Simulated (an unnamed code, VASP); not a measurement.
## H15C19 (amorphous poly(p-phenylene) at 300 K) in two plane-wave programs

Aim: how closely do two programs agree when they are given the same cell, functional and k mesh? Of the first pair: The structure shown is the start of the unnamed-code relaxation below; VASP solves that cell, so the two are compared at the walk's first step.

Method: plane waves, with VASP 6.6.1 beside it; PBE with D3(BJ), in the unnamed code.

### 1. Starting point

The cell holds 136 atoms: 76 C and 60 H. Its edges and angles: a = 11.456 Å, b = 10.435 Å, c = 11.186 Å, α = 90.9°, β = 91.1°, γ = 91.3°. As first built, before any earlier steps moved the atoms or strained the cell (in the runner's words): 2 poly(p-phenylene) chains of 6 units placed at random, at 1.2 g/cm^3; overlaps pushed apart, then 20 ps at 800 K with MMFF94 bonds, angles, torsions, charges and radii (Halgren, J. Comput. Chem. 17, 490 (1996)) in harmonic and 12-6 forms; charges of ions scaled by 0.8. Snapshot after 30 ps at 300 K and fixed volume.

### 2. The unnamed code: relaxation, PBE with D3(BJ)

The unnamed code runs on its default PAW (the set named soft_2) files.

The two programs are compared at the cell with which this relaxation starts, whose forces are those of its first step.

Input file input.yaml:

```yaml
crystal:
  lattice:
    - [11.45504, -0.12148, -0.10877]
    - [-0.12027, 10.43371, -0.08235]
    - [-0.10768, -0.08235, 11.1851]
  atoms:
    - { symbol: C, position: [0.42116, 0.7841, 0.82252] }
    - { symbol: C, position: [0.3432, 0.89412, 0.84713] }
    - { symbol: C, position: [0.28603, 0.9047, 0.95612] }
    - { symbol: C, position: [0.21299, 0.00579, 0.97946] }
    - { symbol: C, position: [0.19394, 0.10143, 0.89438] }
    - { symbol: C, position: [0.2516, 0.09076, 0.78545] }
    - { symbol: C, position: [0.3244, 0.98931, 0.76243] }
    - { symbol: C, position: [0.10889, 0.20204, 0.9156] }
    - { symbol: C, position: [0.08193, 0.24268, 0.03205] }
    - { symbol: C, position: [0.98838, 0.32039, 0.05273] }
    - { symbol: C, position: [0.91562, 0.35971, 0.95844] }
    - { symbol: C, position: [0.95081, 0.33139, 0.84166] }
    - { symbol: C, position: [0.0453, 0.25479, 0.82074] }
    - { symbol: C, position: [0.8014, 0.4137, 0.98209] }
    - { symbol: C, position: [0.73509, 0.47648, 0.89509] }
    - { symbol: C, position: [0.62184, 0.51146, 0.91701] }
    - { symbol: C, position: [0.57134, 0.48953, 0.02843] }
    - { symbol: C, position: [0.63893, 0.43169, 0.11685] }
    - { symbol: C, position: [0.75002, 0.39242, 0.093] }
    - { symbol: C, position: [0.45181, 0.52591, 0.05491] }
    - { symbol: C, position: [0.4295, 0.60042, 0.15699] }
    - { symbol: C, position: [0.31829, 0.64042, 0.18033] }
    - { symbol: C, position: [0.22393, 0.60613, 0.10446] }
    - { symbol: C, position: [0.24588, 0.5254, 0.00583] }
    - { symbol: C, position: [0.35753, 0.48716, 0.98103] }
    - { symbol: C, position: [0.10889, 0.66129, 0.12303] }
    - { symbol: C, position: [0.02846, 0.66899, 0.02775] }
    - { symbol: C, position: [0.92461, 0.73136, 0.04095] }
    - { symbol: C, position: [0.89762, 0.79355, 0.14872] }
    - { symbol: C, position: [0.97575, 0.7824, 0.24565] }
[... 100 atom lines left out ...]
    - { symbol: H, position: [0.91145, 0.28392, 0.34027] }
    - { symbol: H, position: [0.73957, 0.20984, 0.66945] }
    - { symbol: H, position: [0.62353, 0.40325, 0.64218] }
    - { symbol: H, position: [0.86116, 0.0296, 0.47724] }
    - { symbol: H, position: [0.91159, 0.08885, 0.61764] }
    - { symbol: H, position: [0.9897, 0.12539, 0.4861] }
kpoints:
  mp_grid: { grid: [1, 1, 1] }
hamiltonian:
  xc: pbe
  dispersion: d3bj
scf:
  occupations: { method: fixed }
output:
  forces: true
  eigenvalues: true
  stress: true
relax:
  f_tol: 0.05
  max_steps: 70
```

On the command line:

```
dft run input.yaml --threads 4 --pin off --max-ram 8192MiB --backend cpu --events-out ev --progress --plain --runs-dir out
```

Numbers of over 12 decimals in the logs are rounded to 6 here.

The program printed:

```text
Warning: output.stress: scf.convergence.dr2_threshold = 1e-7 eV (the SCF's general default) is looser than the 1.08e-8 eV advised for a printed stress (1e-10 eV for each atom of the cell: 136, of which 108 are counted). What an SCF threshold leaves in a stress goes as its square root, and in the free energy as the threshold itself, and one threshold admits the most on a small cell: [figures from the program's tests c [...]
Engine: dft, x86_64-unknown-linux-gnu
Pseudopotentials: kind: paw
Pseudopotential: C, paw, valence charge 4, recommended cutoff 420 eV (normal), C.paw
Pseudopotential: H, paw, valence charge 1, recommended cutoff 420 eV (normal), H.paw
Functional definition: PBE
  parameter kappa = 0.804
  parameter beta = 0.066725
  exchange = pbe_x(kappa = kappa, mu = beta*pi^2/3)
  correlation = pbe_c(beta = beta)
Crystal: 136 atoms, lattice volume = 1336.462 Å³
Basis set: ecut = 420 eV, 26129 PW (Γ), exchange–correlation on 160×144×150 points (8 copies of the dense FFT grid, shifted against one another)
Bands: 318, of which v1, the nominal top of the filled ones, is band 182 counted from 1 (181 counted from 0)
Symmetry: 1 space group operations
Space group: P1 (ITA 1), of the structure as read, at distance tolerance 1.1e-4 Å
k-points: 1
Non-local potential: C, projectors of the file, l = 0: 2, l = 1: 2, l = 2: 1
Non-local potential: H, projectors of the file, l = 0: 2, l = 1: 1
PAW form: soft (Blöchl's): semilocal exchange-correlation on the pseudo side does not see the compensation charge
PAW one-centre angular grid: C, 110 points (default); XC on 64 Gauss nodes
PAW one-centre angular grid: H, 110 points (default); XC on 64 Gauss nodes
Initial density: superposition of atomic densities (neutral atoms: chi_scale 0, normalization atom), corrected by the library's trained network
Initial wavefunctions: pseudopotential atomic-orbital guess
Functional: x = pbe(κ = 0.804, μ = 0.219515), c = pbe(β = 0.066725)
SCF iter   1: F=—  HF=-20036.002836 eV  |F-HF|=—  |Δ(HF+E_count)|=         —  Δρ=3.35e-3  dr2=2.06e-1  ethr=1.77e-3  ⟨swp⟩=4.0  Hψ=1100  notcnv=0  defer=133
preconditioner: auto → Resta (q_TF=auto, 2.197 Å⁻¹)  ε∞=2.6  [insulator: Δε(μ)=2.668 eV  Ē_g=15.218 eV  n_scr=248 (ndim 8)  ℏωp=19.4 eV  f_vac=0.156  ε∞_Penn≈2.6]
SCF iter   2: F=—  HF=-20035.989877 eV  |F-HF|=—  |Δ(HF+E_count)|=   1.30e-2  Δρ=1.64e-3  dr2=3.67e-2  ethr=5.65e-5  ⟨swp⟩=3.0  Hψ=550  notcnv=0  defer=134
SCF iter   3: F=—  HF=-20035.999100 eV  |F-HF|=—  |Δ(HF+E_count)|=   9.22e-3  Δρ=6.09e-4  dr2=6.12e-3  ethr=1.01e-5  ⟨swp⟩=3.0  Hψ=309  notcnv=0  defer=134
SCF iter   4: F=—  HF=-20036.000571 eV  |F-HF|=—  |Δ(HF+E_count)|=   1.47e-3  Δρ=1.81e-4  dr2=7.62e-4  ethr=1.68e-6  ⟨swp⟩=2.0  Hψ=332  notcnv=0  defer=134
SCF iter   5: F=—  HF=-20036.000817 eV  |F-HF|=—  |Δ(HF+E_count)|=   2.46e-4  Δρ=7.33e-5  dr2=1.25e-4  ethr=2.09e-7  ⟨swp⟩=2.0  Hψ=332  notcnv=0  defer=134
SCF iter   6: F=-20036.000839 eV  HF=-20036.000836 eV  |F-HF|=2.35e-6  |Δ(HF+E_count)|=   1.97e-5  Δρ=2.83e-5  dr2=1.40e-5  ethr=1.72e-8  ⟨swp⟩=17.0  Hψ=2467  notcnv=0
SCF 1 converged in 6 iterations: F = -20036.000839 eV  dr2 = 1.40e-5
  greatest PAW one-centre occupation: 0.682 electrons in one spin orbital (limit 2), on the C atom at site 77 (counted from 0), in its partial waves of l = 0
relax step   1: F+E_penalty+E_count = -20036.00083871 eV  Δ(F+E_penalty+E_count) = +0.000e0 eV  max|allowed force component| = 3.828e-1 eV/Å  Δτ_max = 0.0000 Å  (6 SCF iters, dr2 threshold 6.25e-5 eV, accepted)
Initial density: handed on by an earlier stage of this run
Initial wavefunctions: those handed on with the density
iter 1 solved again at ethr=1.26e-4 eV; its pass at ethr=3.10e-3 eV (dr2=4.58e-1 eV) is discarded
SCF iter   1: F=—  HF=-20036.256403 eV  |F-HF|=—  |Δ(HF+E_count)|=         —  Δρ=8.54e-3  dr2=4.66e-1  ethr=1.26e-4  ⟨swp⟩=1.0  Hψ=953  notcnv=0  defer=132
[...]
- { symbol: C, position: [0.972376, 0.784521, 0.246258] }
    - { symbol: C, position: [0.075054, 0.716953, 0.234406] }
    - { symbol: C, position: [0.788394, 0.874606, 0.156709] }
    - { symbol: C, position: [0.681826, 0.832082, 0.104246] }
    - { symbol: C, position: [0.583009, 0.906788, 0.110032] }
    - { symbol: C, position: [0.586065, 0.027398, 0.167223] }
    - { symbol: C, position: [0.692535, 0.070115, 0.218853] }
    - { symbol: C, position: [0.791883, 0.995305, 0.214017] }
    - { symbol: C, position: [0.478325, 0.106652, 0.173319] }
    - { symbol: H, position: [0.440432, 0.766205, 0.724873] }
    - { symbol: H, position: [0.386315, 0.688570, 0.854601] }
    - { symbol: H, position: [0.509587, 0.793272, 0.865576] }
    - { symbol: H, position: [0.297871, 0.825046, 0.020321] }
    - { symbol: H, position: [0.168477, 0.00387612, 0.061362] }
    - { symbol: H, position: [0.242861, 0.158366, 0.715378] }
    - { symbol: H, position: [0.369030, 0.977070, 0.673660] }
    - { symbol: H, position: [0.140489, 0.209820, 0.105868] }
    - { symbol: H, position: [0.975273, 0.348880, 0.143186] }
    - { symbol: H, position: [0.901725, 0.361228, 0.764659] }
    - { symbol: H, position: [0.068141, 0.226381, 0.727443] }
    - { symbol: H, position: [0.774318, 0.497328, 0.808281] }
    - { symbol: H, position: [0.572402, 0.558875, 0.847793] }
    - { symbol: H, position: [0.603424, 0.413040, 0.204207] }
    - { symbol: H, position: [0.799457, 0.338327748697, 0.160076] }
    - { symbol: H, position: [0.501720, 0.631042, 0.216858] }
    - { symbol: H, position: [0.305019, 0.703153, 0.258271] }
    - { symbol: H, position: [0.171726, 0.492111, 0.948377] }
    - { symbol: H, position: [0.370606, 0.423636, 0.905197] }
    - { symbol: H, position: [0.045493, 0.630864, 0.940972] }
    - { symbol: H, position: [0.861326, 0.740551, 0.964863] }
    - { symbol: H, position: [0.952020, 0.827421, 0.332786] }
    - { symbol: H, position: [0.131960, 0.706735, 0.312728] }
    - { symbol: H, position: [0.676245, 0.738072, 0.060366] }
[...]
- { symbol: C, position: [0.591306, 0.165936, 0.883184] }
    - { symbol: C, position: [0.677054, 0.068680, 0.842057] }
    - { symbol: C, position: [0.788991, 0.060691, 0.893265] }
    - { symbol: C, position: [0.868757, 0.972881, 0.850631] }
    - { symbol: C, position: [0.838825, 0.887831, 0.755894] }
    - { symbol: C, position: [0.725842, 0.895134, 0.705396] }
    - { symbol: C, position: [0.647430, 0.983981, 0.747347] }
    - { symbol: C, position: [0.921151, 0.792894, 0.710023] }
    - { symbol: C, position: [0.878603, 0.678011, 0.656236] }
    - { symbol: C, position: [0.953656, 0.587518, 0.611253] }
    - { symbol: C, position: [0.075302, 0.606727, 0.618900] }
    - { symbol: C, position: [0.118492, 0.720727, 0.673325] }
    - { symbol: C, position: [0.042992, 0.812207, 0.717407] }
    - { symbol: C, position: [0.150910, 0.504393, 0.574939] }
    - { symbol: C, position: [0.249275, 0.465974, 0.640728] }
[...]
- { symbol: C, position: [0.454707, 0.689245, 0.488768] }
    - { symbol: C, position: [0.701003, 0.453489, 0.474493] }
    - { symbol: C, position: [0.785646, 0.418066, 0.391863] }
    - { symbol: C, position: [0.850076, 0.307754, 0.407090] }
    - { symbol: C, position: [0.835375, 0.229670, 0.506780] }
    - { symbol: C, position: [0.752879, 0.266632, 0.590858] }
    - { symbol: C, position: [0.686431, 0.375504, 0.574687] }
    - { symbol: C, position: [0.904959, 0.110726, 0.523089] }
[...]
- { symbol: H, position: [0.365245, 0.690270, 0.520376] }
    - { symbol: H, position: [0.800268, 0.477846, 0.314375] }
    - { symbol: H, position: [0.914391, 0.281731, 0.340651] }
    - { symbol: H, position: [0.741179, 0.208946, 0.670328] }
    - { symbol: H, position: [0.624562, 0.402783, 0.643004] }
    - { symbol: H, position: [0.860957, 0.027278, 0.479102] }
    - { symbol: H, position: [0.915538, 0.087412, 0.617822] }
    - { symbol: H, position: [0.991815, 0.121509, 0.484108] }
```

The job ended after 30 s (4 threads of Intel Xeon Platinum 8559C (Emerald Rapids), shared host; peak memory 1.6 GiB).

### 3. VASP: single point, PBE with D3(BJ), start cell, pair 1

The same cell, functional and mesh now go to VASP, with its own data sets.

Lines of VASP's logs that name or quote its potential files are left out.

Input file INCAR:

```
SYSTEM = H15C19
PREC = Accurate
ENCUT = 520
EDIFF = 1E-06
NELM = 120
ISMEAR = 0
SIGMA = 0.01
LREAL = Auto
ALGO = Normal
GGA = PE
IVDW = 12
NBANDS = 277
LORBIT = 11
LWAVE = .FALSE.
LCHARG = .FALSE.
ISIF = 2
LASPH = .TRUE.
GGA_COMPAT = .FALSE.
EFERMI = MIDGAP
```

Input file POSCAR:

```
H15C19
1.0
   11.4550400000     -0.1214800000     -0.1087700000
   -0.1202700000     10.4337100000     -0.0823500000
   -0.1076800000     -0.0823500000     11.1851000000
C H
76 60
Direct
    0.4211572424      0.7841023749      0.8225210417
    0.3431986806      0.8941165823      0.8471323655
    0.2860281141      0.9047005611      0.9561213909
    0.2129861367      0.0057919934      0.9794586971
    0.1939413780      0.1014320242      0.8943816265
    0.2516004133      0.0907583451      0.7854503336
    0.3243972083      0.9893119393      0.7624298864
    0.1088858006      0.2020400352      0.9156003527
    0.0819323952      0.2426838172      0.0320512824
    0.9883781057      0.3203856042      0.0527299390
    0.9156203180      0.3597145070      0.9584370736
    0.9508116675      0.3313888345      0.8416562798
    0.0453006890      0.2547887028      0.8207444909
    0.8014032971      0.4137003333      0.9820866026
    0.7350903395      0.4764757311      0.8950920021
    0.6218360968      0.5114629866      0.9170106740
    0.5713412758      0.4895332048      0.0284269117
    0.6389328703      0.4316911169      0.1168470994
    0.7500200885      0.3924175437      0.0929982986
    0.4518067036      0.5259114116      0.0549080312
    0.4294980430      0.6004195668      0.1569910911
    0.3182913630      0.6404160975      0.1803255060
    0.2239317820      0.6061319838      0.1044578975
    0.2458758232      0.5253978791      0.0058301158
    0.3575306872      0.4871632966      0.9810289144
    0.1088936091      0.6612853821      0.1230298530
    0.0284632354      0.6689895475      0.0277500635
    0.9246122059      0.7313595917      0.0409471111
    0.8976184272      0.7935518656      0.1487231185
    0.9757496780      0.7824027760      0.2456538753
[... 100 atom lines left out ...]
    0.9114492008      0.2839204681      0.3402668890
    0.7395716641      0.2098363923      0.6694462487
    0.6235289497      0.4032534625      0.6421783593
    0.8611623538      0.0295978065      0.4772425824
    0.9115894084      0.0888468792      0.6176404431
    0.9896974262      0.1253876870      0.4860998172
```

Input file KPOINTS:

```
Automatic mesh
0
Gamma
1 1 1
0 0 0
```

PAW data sets: C and H (PBE family, release 64).

On the command line:

```
export OMP_NUM_THREADS=3
mpirun -np 1 vasp_gam
```

The program printed:

```text
[banner, memory and clock lines left out]
running    1 mpi-ranks, on    1 nodes
[...]
Offloading initialized ...    1 GPUs detected
[...]
LDA part: xc-table for (Slater+PW92), standard interpolation
 POSCAR, INCAR and KPOINTS ok, starting setup
[...]
entering main loop
       N       E                     dE             d eps       ncg     rms          rms(c)
DAV:   1     0.248215156400E+04    0.24822E+04   -0.18925E+05   562   0.122E+03
DAV:   2    -0.686317859158E+03   -0.31685E+04   -0.29732E+04   703   0.287E+02
DAV:   3    -0.981480433807E+03   -0.29516E+03   -0.29181E+03   684   0.885E+01
DAV:   4    -0.989279412457E+03   -0.77990E+01   -0.77729E+01   700   0.162E+01
[...]
DAV:  15    -0.905727008193E+03    0.56780E-05   -0.50987E-05   636   0.172E-02    0.981E-03
DAV:  16    -0.905727006020E+03    0.21723E-05   -0.14952E-05   676   0.111E-02    0.529E-03
DAV:  17    -0.905727006577E+03   -0.55607E-06   -0.54883E-06   724   0.766E-03
   1 F= -.91626831E+03 E0= -.91626831E+03  d E =0.000000E+00
```

(Part 1 of 2 ends here.)

[Lines on the potential files, build, host, timing and source positions are cut from VASP's logs without a mark.]

[Logs are printed without paths, hosts, clocks, repeated set-up lines and the standing remarks that a program may print on its own settings, such as how far it seeks lower states.]

[Hosts, paths, dates, database ids (printed as entryN), source tags and the programs' standing remarks are cut or masked in the printed files.]

[VASP runs that did not converge can be left out without a line of their own.]

[The MMFF94 radii named for the starting cell were scaled by 0.96; in molecules described by MMFF94, hydrogen bound to N, O or S took a small fixed 12-6 site in their place.]
